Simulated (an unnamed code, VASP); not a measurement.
## YGa2 (P6/mmm): VASP beside the unnamed code

Aim: how closely do two programs agree when they are given the same cell, functional and k mesh? The cell is taken from a series of runs on this material, whose earlier steps may have relaxed, scaled, displaced or heated it; both programs get it as it stands.

Calculated with the unnamed code; plane waves, with VASP 6.6.1 beside it; PBE.

### Step 1. The structure

Symmetry: P6/mmm, No. 191, hexagonal system. Conventional cell: a = 4.174 Å, b = 4.174 Å, c = 4.148 Å, α = 90.00°, β = 90.00°, γ = 120.00°. Nearest to Y lie 12 Ga at 3.18 Å. Ga has 3 Ga at 2.41 Å and 6 Y at 3.18 Å nearest. Farther neighbours are not listed.

Coordinates:

```cif
data_structure
_symmetry_space_group_name_H-M 'P6/mmm'
_symmetry_Int_Tables_number 191
_cell_length_a 4.1740
_cell_length_b 4.1740
_cell_length_c 4.1475
_cell_angle_alpha 90.000
_cell_angle_beta 90.000
_cell_angle_gamma 120.000
_cell_volume 62.58
loop_
_atom_site_label
_atom_site_type_symbol
_atom_site_symmetry_multiplicity
_atom_site_Wyckoff_symbol
_atom_site_fract_x
_atom_site_fract_y
_atom_site_fract_z
_atom_site_occupancy
Y1 Y 1 a 0.00000 0.00000 0.00000 1
Ga1 Ga 2 d 0.33333 0.66667 0.50000 1
```

### Step 2. VASP: relaxation of cell and atoms, PBE

The relaxed volume is the usual yardstick between codes: in a stiff, nearly cubic crystal its relative difference is about their pressure difference at one cell divided by the bulk modulus.

Lines of VASP's logs that name or quote its potential files are left out.

Contents of INCAR:

```
SYSTEM = YGa2
PREC     = Accurate       ! precision mode
ENCUT    = 600            ! plane-wave cutoff, eV
EDIFF    = 1E-6           ! SCF threshold, eV
ISMEAR   = -1             ! smearing method
SIGMA    = 0.05           ! smearing width, eV
LREAL    = .False.        ! projectors in reciprocal space
LASPH    = .True.         ! aspherical terms in the spheres
NELM     = 60             ! most SCF steps
ALGO     = Normal         ! electronic algorithm
ISIF     = 3              ! what is computed and relaxed
LWAVE    = .False.        ! write WAVECAR
LCHARG   = .False.        ! write CHGCAR
GGA      = PE             ! functional
IBRION   = 2              ! ionic algorithm
NSW      = 80             ! ionic steps
EDIFFG   = -0.01          ! ionic threshold
```

Contents of POSCAR:

```
YGa2
1.0
    4.1739735000      0.0000000000      0.0000000000
   -2.0869867000      3.6147671000      0.0000000000
    0.0000000000      0.0000000000      4.1475130000
Y Ga
1 2
Direct
    0.0000000000      0.0000000000      0.0000000000
    0.3333333300      0.6666666700      0.5000000000
    0.6666666700      0.3333333300      0.5000000000
```

Contents of KPOINTS:

```
Automatic mesh
0
Gamma
  11 11 9
  0 0 0
```

PAW data sets: Y_sv and Ga_d (PBE family, release 64).

On the command line:

```
mpirun -np 1 vasp_std > vasp.out
```

Numbers of over 12 decimals in the logs are rounded to 6 here.

Log:

```text
[banner, memory and clock lines left out]
POSCAR found type information on POSCAR Y Ga
 POSCAR found :  2 types and       3 ions
 LDA part: xc-table for (Slater+PW92), standard interpolation
 POSCAR, INCAR and KPOINTS ok, starting setup
 FFT: planning ... GRIDC
 FFT: planning ... GRID_SOFT
 FFT: planning ... GRID
 WAVECAR not read
 entering main loop
N       E                     dE             d eps       ncg     rms          rms(c)
DAV:   1     0.268404571098E+03    0.26840E+03   -0.20553E+04  3544   0.296E+03
DAV:   2     0.114089519538E+02   -0.25700E+03   -0.25375E+03  3718   0.541E+02
DAV:   3    -0.138087011425E+02   -0.25218E+02   -0.24925E+02  4038   0.139E+02
DAV:   4    -0.150308613705E+02   -0.12222E+01   -0.12155E+01  6226   0.255E+01
DAV:   5    -0.150519060318E+02   -0.21045E-01   -0.21039E-01  4208   0.284E+00    0.236E+01
DAV:   6    -0.143487817662E+02    0.70312E+00   -0.13155E+00  4618   0.686E+00    0.161E+01
DAV:   7    -0.142756981681E+02    0.73084E-01   -0.18503E+00  5970   0.790E+00    0.420E+00
DAV:   8    -0.142621678569E+02    0.13530E-01   -0.10364E+00  3790   0.462E+00    0.257E+00
DAV:   9    -0.142282523359E+02    0.33916E-01   -0.26003E-01  4334   0.219E+00    0.306E-01
DAV:  10    -0.142285006226E+02   -0.24829E-03   -0.80832E-03  4254   0.615E-01    0.668E-01
DAV:  11    -0.142281173383E+02    0.38328E-03   -0.29349E-03  5262   0.251E-01    0.118E-01
DAV:  12    -0.142281266480E+02   -0.93098E-05   -0.13788E-04  4630   0.626E-02    0.460E-02
DAV:  13    -0.142281234675E+02    0.31806E-05   -0.16735E-05  4516   0.193E-02    0.250E-02
DAV:  14    -0.142281226774E+02    0.79002E-06   -0.19918E-06  3320   0.815E-03
   1 F= -.14228123E+02 E0= -.14223135E+02  d E =-.142281E+02
[...]
2 F= -.14235120E+02 E0= -.14229829E+02  d E =-.699735E-02
[...]
3 F= -.14236807E+02 E0= -.14231626E+02  d E =-.868460E-02
[...]
4 F= -.14237624E+02 E0= -.14232388E+02  d E =-.816707E-03
       N       E                     dE             d eps       ncg     rms          rms(c)
DAV:   1    -0.142404856531E+02   -0.28624E-02   -0.55637E-02  4110   0.246E+00    0.349E-01
DAV:   2    -0.142384834391E+02    0.20022E-02   -0.58089E-03  4454   0.102E+00    0.166E-01
DAV:   3    -0.142377941541E+02    0.68929E-03   -0.10680E-03  4892   0.326E-01    0.528E-02
DAV:   4    -0.142377606861E+02    0.33468E-04   -0.22544E-04  4950   0.116E-01    0.364E-02
DAV:   5    -0.142377628786E+02   -0.21926E-05   -0.30648E-05  4986   0.420E-02    0.824E-03
DAV:   6    -0.142377634195E+02   -0.54087E-06   -0.28164E-06  3766   0.177E-02
   5 F= -.14237763E+02 E0= -.14232476E+02  d E =-.956147E-03
[... lines that VASP prints between these steps are left out, but for these:]
 reached required accuracy - stopping structural energy minimisation
```

From OUTCAR (step 2):

```text
 ion  position               nearest neighbor table
   1  0.000  0.000  0.000-   2 3.18   3 3.18   2 3.18   3 3.18   2 3.18   2 3.18   3 3.18   3 3.18
                             3 3.18   3 3.18   2 3.18   2 3.18
   2  0.333  0.667  0.500-   3 2.41   3 2.41   3 2.41   1 3.18   1 3.18   1 3.18   1 3.18   1 3.18
                             1 3.18
   3  0.667  0.333  0.500-   2 2.41   2 2.41   2 2.41   1 3.18   1 3.18   1 3.18   1 3.18   1 3.18
                             1 3.18

----------------------------------------------------------------------------------------

  volume of cell :      62.5774

  direct lattice vectors                    reciprocal lattice vectors
     4.173973500  0.000000000  0.000000000     0.239579863  0.138321495  0.000000000
    -2.086986700  3.614767100  0.000000000     0.000000000  0.276642996  0.000000000
     0.000000000  0.000000000  4.147513000     0.000000000  0.000000000  0.241108346

 Following reciprocal coordinates:
            Coordinates               Weight
  0.000000  0.000000  0.000000      1.000000
  0.090909  0.000000  0.000000      6.000000
  0.181818  0.000000  0.000000      6.000000
  0.272727  0.000000  0.000000      6.000000
  0.363636  0.000000  0.000000      6.000000
  0.454545 -0.000000  0.000000      6.000000
  0.090909  0.090909  0.000000      6.000000
  0.181818  0.090909  0.000000     12.000000
  0.272727  0.090909  0.000000     12.000000
  0.363636  0.090909  0.000000     12.000000
  0.454545  0.090909  0.000000      6.000000
  0.181818  0.181818  0.000000      6.000000
  0.272727  0.181818  0.000000     12.000000
  0.363636  0.181818  0.000000     12.000000
  0.272727  0.272727  0.000000      6.000000
  0.363636  0.272727  0.000000      6.000000
  0.000000  0.000000  0.111111      2.000000
  0.090909  0.000000  0.111111     12.000000
  0.181818  0.000000  0.111111     12.000000
  0.272727  0.000000  0.111111     12.000000
[...]
16      -0.9467      2.00000
     17       1.1650      2.00000
     18       4.7189      1.86771
     19       5.8763      0.00000
     20       6.4156      0.00000
     21       7.0139      0.00000
     22       8.1896      0.00000

 k-point    16 :       0.3636    0.2727    0.0000
  band No.  band energies     occupation
      1     -37.8226      2.00000
      2     -17.8392      2.00000
      3     -17.8206      2.00000
      4     -17.8192      2.00000
      5     -10.1667      2.00000
      6      -9.9630      2.00000
      7      -9.9338      2.00000
      8      -9.8763      2.00000
      9      -9.7381      2.00000
     10      -9.6990      2.00000
     11      -9.5745      2.00000
     12      -9.5577      2.00000
     13      -9.5308      2.00000
     14      -9.3650      2.00000
     15      -1.9105      2.00000
     16      -1.4495      2.00000
     17       0.8801      2.00000
     18       4.9176      0.41901
     19       5.5307      0.00000
     20       6.6592      0.00000
     21       7.3490      0.00000
     22       7.6035      0.00000

 k-point    17 :       0.0000    0.0000    0.1111
  band No.  band energies     occupation
      1     -37.8279      2.00000
      2     -17.8453      2.00000
      3     -17.7599      2.00000
      4     -17.7599      2.00000
      5      -9.9596      2.00000
      6      -9.8853      2.00000
      7      -9.8853      2.00000
      8      -9.8391      2.00000
      9      -9.8391      2.00000
     10      -9.7006      2.00000
     11      -9.7006      2.00000
     12      -9.5776      2.00000
     13      -9.5776      2.00000
     14      -9.5263      2.00000
     15      -4.8087      2.00000
     16       3.5449      2.00000
     17       4.0998      2.00000
     18       4.0998      2.00000
     19       5.6644      0.00000
     20       6.0301      0.00000
     21       7.1351      0.00000
     22       7.1351      0.00000

 k-point    18 :       0.0909    0.0000    0.1111
  band No.  band energies     occupation
      1     -37.8274      2.00000
      2     -17.8443      2.00000
      3     -17.7678      2.00000
      4     -17.7616      2.00000
      5      -9.9615      2.00000
      6      -9.9120      2.00000
      7      -9.9059      2.00000
      8      -9.8423      2.00000
      9      -9.8365      2.00000
     10      -9.6752      2.00000
     11      -9.6693      2.00000
     12      -9.5808      2.00000
     13      -9.5747      2.00000
     14      -9.5263      2.00000
     15      -4.7125      2.00000
     16       3.3401      2.00000
     17       3.5919      2.00000
     18       4.0507      2.00000
     19       5.4824      0.00001
     20       6.7690      0.00000
     21       7.1043      0.00000
     22       7.3556      0.00000

 [... further k-points ...]

------------------------ aborting loop because EDIFF is reached ----------------------------------------

  FORCE on cell =-STRESS in cart. coord.  units (eV):
  Direction    XX          YY          ZZ          XY          YZ          ZX
  --------------------------------------------------------------------------------------
  augment   259.06372   259.06378   261.55755     0.00005     0.00000    -0.00000
  -------------------------------------------------------------------------------------
  Total       -0.0192419     -0.0192419     -0.0298249     -0.0000000     -0.0000000      0.0000000
  in kB       -0.4858746     -0.4858746     -0.7531042     -0.0000000     -0.0000000      0.0000000
  external PRESSURE =      -0.5749511 kB  Pullay stress =       0.0000000 kB

 VOLUME and BASIS-vectors are now :
 -----------------------------------------------------------------------------
  energy-cutoff  :      600.00
  volume of cell :       63.45
      direct lattice vectors                 reciprocal lattice vectors
     4.218140756  0.000000001 -0.000000000     0.237071273  0.136873160  0.000000000
    -2.109070327  3.653017066 -0.000000000    -0.000000000  0.273746326  0.000000000
    -0.000000000 -0.000000000  4.117768501    -0.000000000  0.000000000  0.242849980

 POSITION                                       TOTAL-FORCE (eV/Angst)
 -----------------------------------------------------------------------------------
     -0.00000      0.00000      0.00000         0.000000      0.000000     -0.000000
      0.00000      2.43534      2.05888        -0.000000     -0.000000      0.000000
      2.10907      1.21767      2.05888         0.000000      0.000000     -0.000000
 -----------------------------------------------------------------------------------
    total drift:                               -0.000000      0.000000      0.000000

  FREE ENERGIE OF THE ION-ELECTRON SYSTEM (eV)
  ---------------------------------------------------
  free  energy   TOTEN  =       -14.2377634195 eV

  energy  without entropy=      -14.2271877045  energy(sigma->0) =      -14.23247556

 reached required accuracy - stopping structural energy minimisation

[... 6 further parts left out ...]
```

CONTCAR:

```
YGa2
   1.00000000000000
     4.2181407558678163    0.0000000006111620   -0.0000000000000000
    -2.1090703268755475    3.6530170657447294   -0.0000000000000000
    -0.0000000000000000   -0.0000000000000000    4.1177685011346119
  Y               Ga
     1     2
Direct
     0.0000000000000000    0.0000000000000000    0.0000000000000000
     0.3333333300000021    0.6666666699999979    0.5000000000000000
     0.6666666699999979    0.3333333300000021    0.5000000000000000
```

### Step 3. The unnamed code: relaxation of cell and atoms, PBE

The unnamed code runs on its default PAW (the set named soft_2) files.

The same cell, functional, mesh and smearing now go to the unnamed code.

Contents of input.yaml:

```yaml
crystal:
  lattice:
    - [4.1739735, 0.0, 0.0]
    - [-2.0869867, 3.6147671, 0.0]
    - [0.0, 0.0, 4.147513]
  atoms:
    - { symbol: "Y", position: [0.0, 0.0, 0.0] }
    - { symbol: Ga, position: [0.33333333, 0.66666667, 0.5] }
    - { symbol: Ga, position: [0.66666667, 0.33333333, 0.5] }
basis:
  ecutwfc: 420
  xc_grid: 2
hamiltonian:
  xc: pbe
kpoints:
  mp_grid: { grid: [11, 11, 9] }
scf:
  occupations: { method: fermi_dirac, width: 0.05 }
  max_iter: 150
output:
  forces: true
  stress: true
relax:
  f_tol: 0.01
  max_steps: 60
  cell: {}
checkpoint:
  write: "../pbe.run"
  compress: false
  write_wavefunctions: false
  write_every: 100000
```

On the command line:

```
dft run input.yaml --threads 1 --pin off --max-ram 2355MiB --backend cpu --events-out ev --progress --plain --runs-dir out
```

Log:

```text
Engine: dft, x86_64-unknown-linux-gnu
Pseudopotentials: kind: paw
Pseudopotential: Y, paw, valence charge 11, recommended cutoff 420 eV (normal), Y.paw
Pseudopotential: Ga, paw, valence charge 13, recommended cutoff 420 eV (normal), Ga.paw
Functional definition: PBE
  parameter kappa = 0.804
  parameter beta = 0.066725
  exchange = pbe_x(kappa = kappa, mu = beta*pi^2/3)
  correlation = pbe_c(beta = beta)
Crystal: 3 atoms, lattice volume = 62.577 Å³
Basis set: ecut = 420 eV, 1195 PW (Γ), exchange–correlation on 60×60×60 points (8 copies of the dense FFT grid, shifted against one another)
Bands: 23, of which v1, the nominal top of the filled ones, is band 19 counted from 1 (18 counted from 0)
Symmetry: 24 space group operations
Space group: P6/mmm (ITA 191), of the structure as read, at distance tolerance 4.0e-5 Å
k-points: 80 of 1089
Non-local potential: Y, projectors of the file, l = 0: 3, l = 1: 2, l = 2: 2, l = 3: 1
Non-local potential: Ga, projectors of the file, l = 0: 2, l = 1: 2, l = 2: 3, l = 3: 1
PAW form: soft (Blöchl's): semilocal exchange-correlation on the pseudo side does not see the compensation charge
PAW one-centre angular grid: Y, 590 points (default); XC on 64 Gauss nodes
PAW one-centre angular grid: Ga, 590 points (default); XC on 64 Gauss nodes
Initial density: superposition of atomic densities (neutral atoms: chi_scale 0, normalization atom), corrected by the library's trained network
Initial wavefunctions: pseudopotential atomic-orbital guess
Functional: x = pbe(κ = 0.804, μ = 0.219515), c = pbe(β = 0.066725)
SCF iter   1: F=—  HF=-11416.705742 eV  |F-HF|=—  |Δ(HF+E_count)|=         —  Δρ=2.50e-3  dr2=9.38e-3  ethr=1.77e-3  ⟨swp⟩=6.0  Hψ=7911  notcnv=0
preconditioner: auto → Kerker (q_TF=auto, 2.500 Å⁻¹)  [metal: Δε(μ)=0.045 eV  Ē_g=16.037 eV  σ=0.050 eV  W_gap=0.21  n_scr=20 (ndim 8)  ℏωp=27.8 eV  f_vac=0.000  D(μ)=1.20/eV (n_scr^D=8)]
SCF iter   2: F=—  HF=-11416.703134 eV  |F-HF|=—  |Δ(HF+E_count)|=   2.61e-3  Δρ=1.71e-3  dr2=3.09e-3  ethr=2.54e-5  ⟨swp⟩=2.2  Hψ=3441  notcnv=0
SCF iter   3: F=—  HF=-11416.702708 eV  |F-HF|=—  |Δ(HF+E_count)|=   4.26e-4  Δρ=9.72e-4  dr2=7.26e-4  ethr=8.34e-6  ⟨swp⟩=2.0  Hψ=2996  notcnv=0
SCF iter   4: F=—  HF=-11416.702236 eV  |F-HF|=—  |Δ(HF+E_count)|=   4.72e-4  Δρ=2.73e-4  dr2=3.10e-5  ethr=1.96e-6  ⟨swp⟩=2.0  Hψ=3002  notcnv=0
SCF iter   5: F=—  HF=-11416.702222 eV  |F-HF|=—  |Δ(HF+E_count)|=   1.40e-5  Δρ=6.28e-5  dr2=1.90e-6  ethr=8.37e-8  ⟨swp⟩=2.0  Hψ=3000  notcnv=0
SCF iter   6: F=—  HF=-11416.702222 eV  |F-HF|=—  |Δ(HF+E_count)|=   4.40e-7  Δρ=2.41e-5  dr2=2.54e-7  ethr=5.13e-9  ⟨swp⟩=2.1  Hψ=3163  notcnv=0
SCF iter   7: F=-11416.702222 eV  HF=-11416.702222 eV  |F-HF|=2.13e-9  |Δ(HF+E_count)|=  1.53e-10  Δρ=2.70e-6  dr2=5.06e-9  ethr=2.70e-10  ⟨swp⟩=4.0  Hψ=6514  notcnv=0
SCF 1 converged in 7 iterations: F = -11416.702222 eV  dr2 = 5.06e-9
  greatest PAW one-centre occupation: 0.994 electrons in one spin orbital (limit 2), on the Ga atom at site 2 (counted from 0), in its partial waves of l = 2
relax step   1: F+E_penalty+E_count = -11416.70222207 eV  Δ(F+E_penalty+E_count) = +0.000e0 eV  max|allowed force component| = 1.234e-16 eV/Å  Δτ_max = 0.0000 Å  P = +1.403 GPa  Ω = 62.577 Å³  (7 SCF iters, dr2 threshold 1.00e-7 eV, accepted)
[...]
relax step   2: F+E_penalty+E_count = -11416.71052506 eV  Δ(F+E_penalty+E_count) = -8.303e-3 eV  max|allowed force component| = 7.401e-17 eV/Å  Δτ_max = 0.0000 Å  P = +0.236 GPa  Ω = 63.248 Å³  energy of the carried Pulay correction = -1.437e-4 eV  (5 SCF iters, dr2 threshold 3.00e-7 eV, accepted)
[...]
relax step   3: F+E_penalty+E_count = -11416.71067388 eV  Δ(F+E_penalty+E_count) = -1.488e-4 eV  max|allowed force component| = 1.049e-16 eV/Å  Δτ_max = 0.0000 Å  P = -0.013 GPa  Ω = 63.429 Å³  energy of the carried Pulay correction = -1.820e-4 eV  (4 SCF iters, dr2 threshold 2.71e-7 eV, accepted)
[...]
relax step   4: F+E_penalty+E_count = -11416.71085148 eV  Δ(F+E_penalty+E_count) = -1.776e-4 eV  max|allowed force component| = 7.401e-17 eV/Å  Δτ_max = 0.0000 Å  P = -0.013 GPa  Ω = 63.429 Å³  stress off target by 4.11e-2 GPa  SCF on the basis re-selected at this cell (its energy is not comparable with the rows above)  (7 SCF iters)
basis re-selected at this cell: Δ(F+E_penalty+E_count) = -1.776e-4 eV, ΔP = -0.001 GPa vs the last step (what re-selecting the basis moved, of the pressure what is left beyond the Pulay correction that the steps carried, after the strain that the cell walked since its last selection, with what the two solves' SCF thresholds leave and, on support functions, any second-order correction that the steps lacked; it is no m [...]
SCF converged after 7 iterations
Free energy (F): -11416.710851 eV
Harris-Foulkes:  -11416.710851 eV  (|F-HF|=3.64e-12)
Internal energy: -11416.700348 eV  (E = F + TS)
E sigma→0 (E₀):  -11416.705600 eV
Entropy (-TS):   -0.010504 eV (-3.501 meV/atom)
Fermi energy:    10.588196 eV
--- Per-component energies (eV) ---
  E_band       = -153.037989
  E_kinetic    = 537.595489
  E_local      = -4446.130779  (includes V_loc(G=0)·N_el)
  E_nonlocal   = 894.344462
  E_hartree    = 2023.193906
  E_xc         = -313.545207
  E_vxc        = -317.783977  (∫ρ·V_xc dr)
  E_paw        = -6798.206969  (= ΣΔE_a)
  E_vpaw       = -867.450767  (= ΣTr[D̂ρ^β])
  E_aug_tail   = -0.000215  (compensation charges beyond the density's cutoff)
  E_ewald      = -3313.951034
  E_smearing   = -0.010504  (= −TS)
  E_closure    = -0.000000  (closes the sum)
  Σ components = -11416.710851   (vs F -11416.710851, Δ=0.00e0)
--- Forces (eV/Å), atoms counted from 1 ---
  atom   1  Y      0.00000000    -0.00000000     0.00000000
  atom   2  Ga     0.00000000     0.00000000    -0.00000000
  atom   3  Ga    -0.00000000     0.00000000     0.00000000
  max |Σ_I F_I| component: 1.85e-17 eV/Å
--- Stress (GPa, compression-positive) ---
        0.000425       0.000000       0.000000
        0.000000       0.000425       0.000000
        0.000000       0.000000      -0.041149
  P = ⅓ Tr σ = -0.0134 GPa (-0.134 kbar)
--- Relaxed structure (3 steps of the walk, 3 accepted, 1 SCFs on fresh bases) ---
  F+E_penalty+E_count = -11416.71085148 eV   max|allowed force component| = 7.401e-17 eV/Å   (the final SCF, on the basis selected at the relaxed cell)
  cell:  # Å, volume = 63.4287 Å³
    - [4.215907, -2.9157529514577638e-8, 0]
    - [-2.107954, 3.651083, 0]
    - [0, 0, 4.120717]
  atoms:
    - { symbol: Y, position: [0, 0, 0] }
    - { symbol: Ga, position: [0.333333, 0.666667, 0.5] }
    - { symbol: Ga, position: [0.666667, 0.333333, 0.5] }
```

Wall time 11 s (1 thread of Intel Xeon Platinum 8488C (Sapphire Rapids), shared host); peak memory 0.47 GiB.

In the SCF lines HF is the Harris–Foulkes energy and dr2 the Hartree energy of the density residual, in eV; the loop may stop once dr2 is under the threshold and the program's other checks hold. Hψ counts applications of the Hamiltonian.

### Step 4. Differences

Known differences besides the potentials themselves: the cutoff is 420 eV in the unnamed code and 600 eV in VASP; the unnamed code adds a Pulay correction to the stress that steers its cell, VASP none. Total energies have different zeros and are not compared.

Compared:

```tsv
quantity	unnamed code	VASP	difference
volume (Å³)	63.43	63.45	-0.03 %
edge a after relaxation, in the typed setting (Å)	4.216	4.218	-0.05 %
edge c after relaxation, in the typed setting (Å)	4.121	4.118	+0.07 %
```

### Step 5. Outcome

| Item | Value |
| --- | --- |
| difference in edge c after relaxation, in the typed setting (relaxation of cell and atoms, PBE) | 0.070 % |

The difference in edge c after relaxation, in the typed setting is 0.070 % (relaxation of cell and atoms, PBE), within the 1.2 % picked in this series as the mark of a large difference, as far as the stopping tolerances let one tell. Such differences can come from data sets, numerical settings and the points named under the comparisons, not from the functional's error against experiment.

[Lines on the potential files, build, host, timing and source positions are cut from VASP's logs without a mark.]

[Logs are printed without paths, hosts, clocks, repeated set-up lines and the standing remarks that a program may print on its own settings, such as how far it seeks lower states.]

[Hosts, paths, dates, database ids (printed as entryN), source tags and the programs' standing remarks are cut or masked in the printed files.]

[VASP runs that did not converge can be left out without a line of their own.]
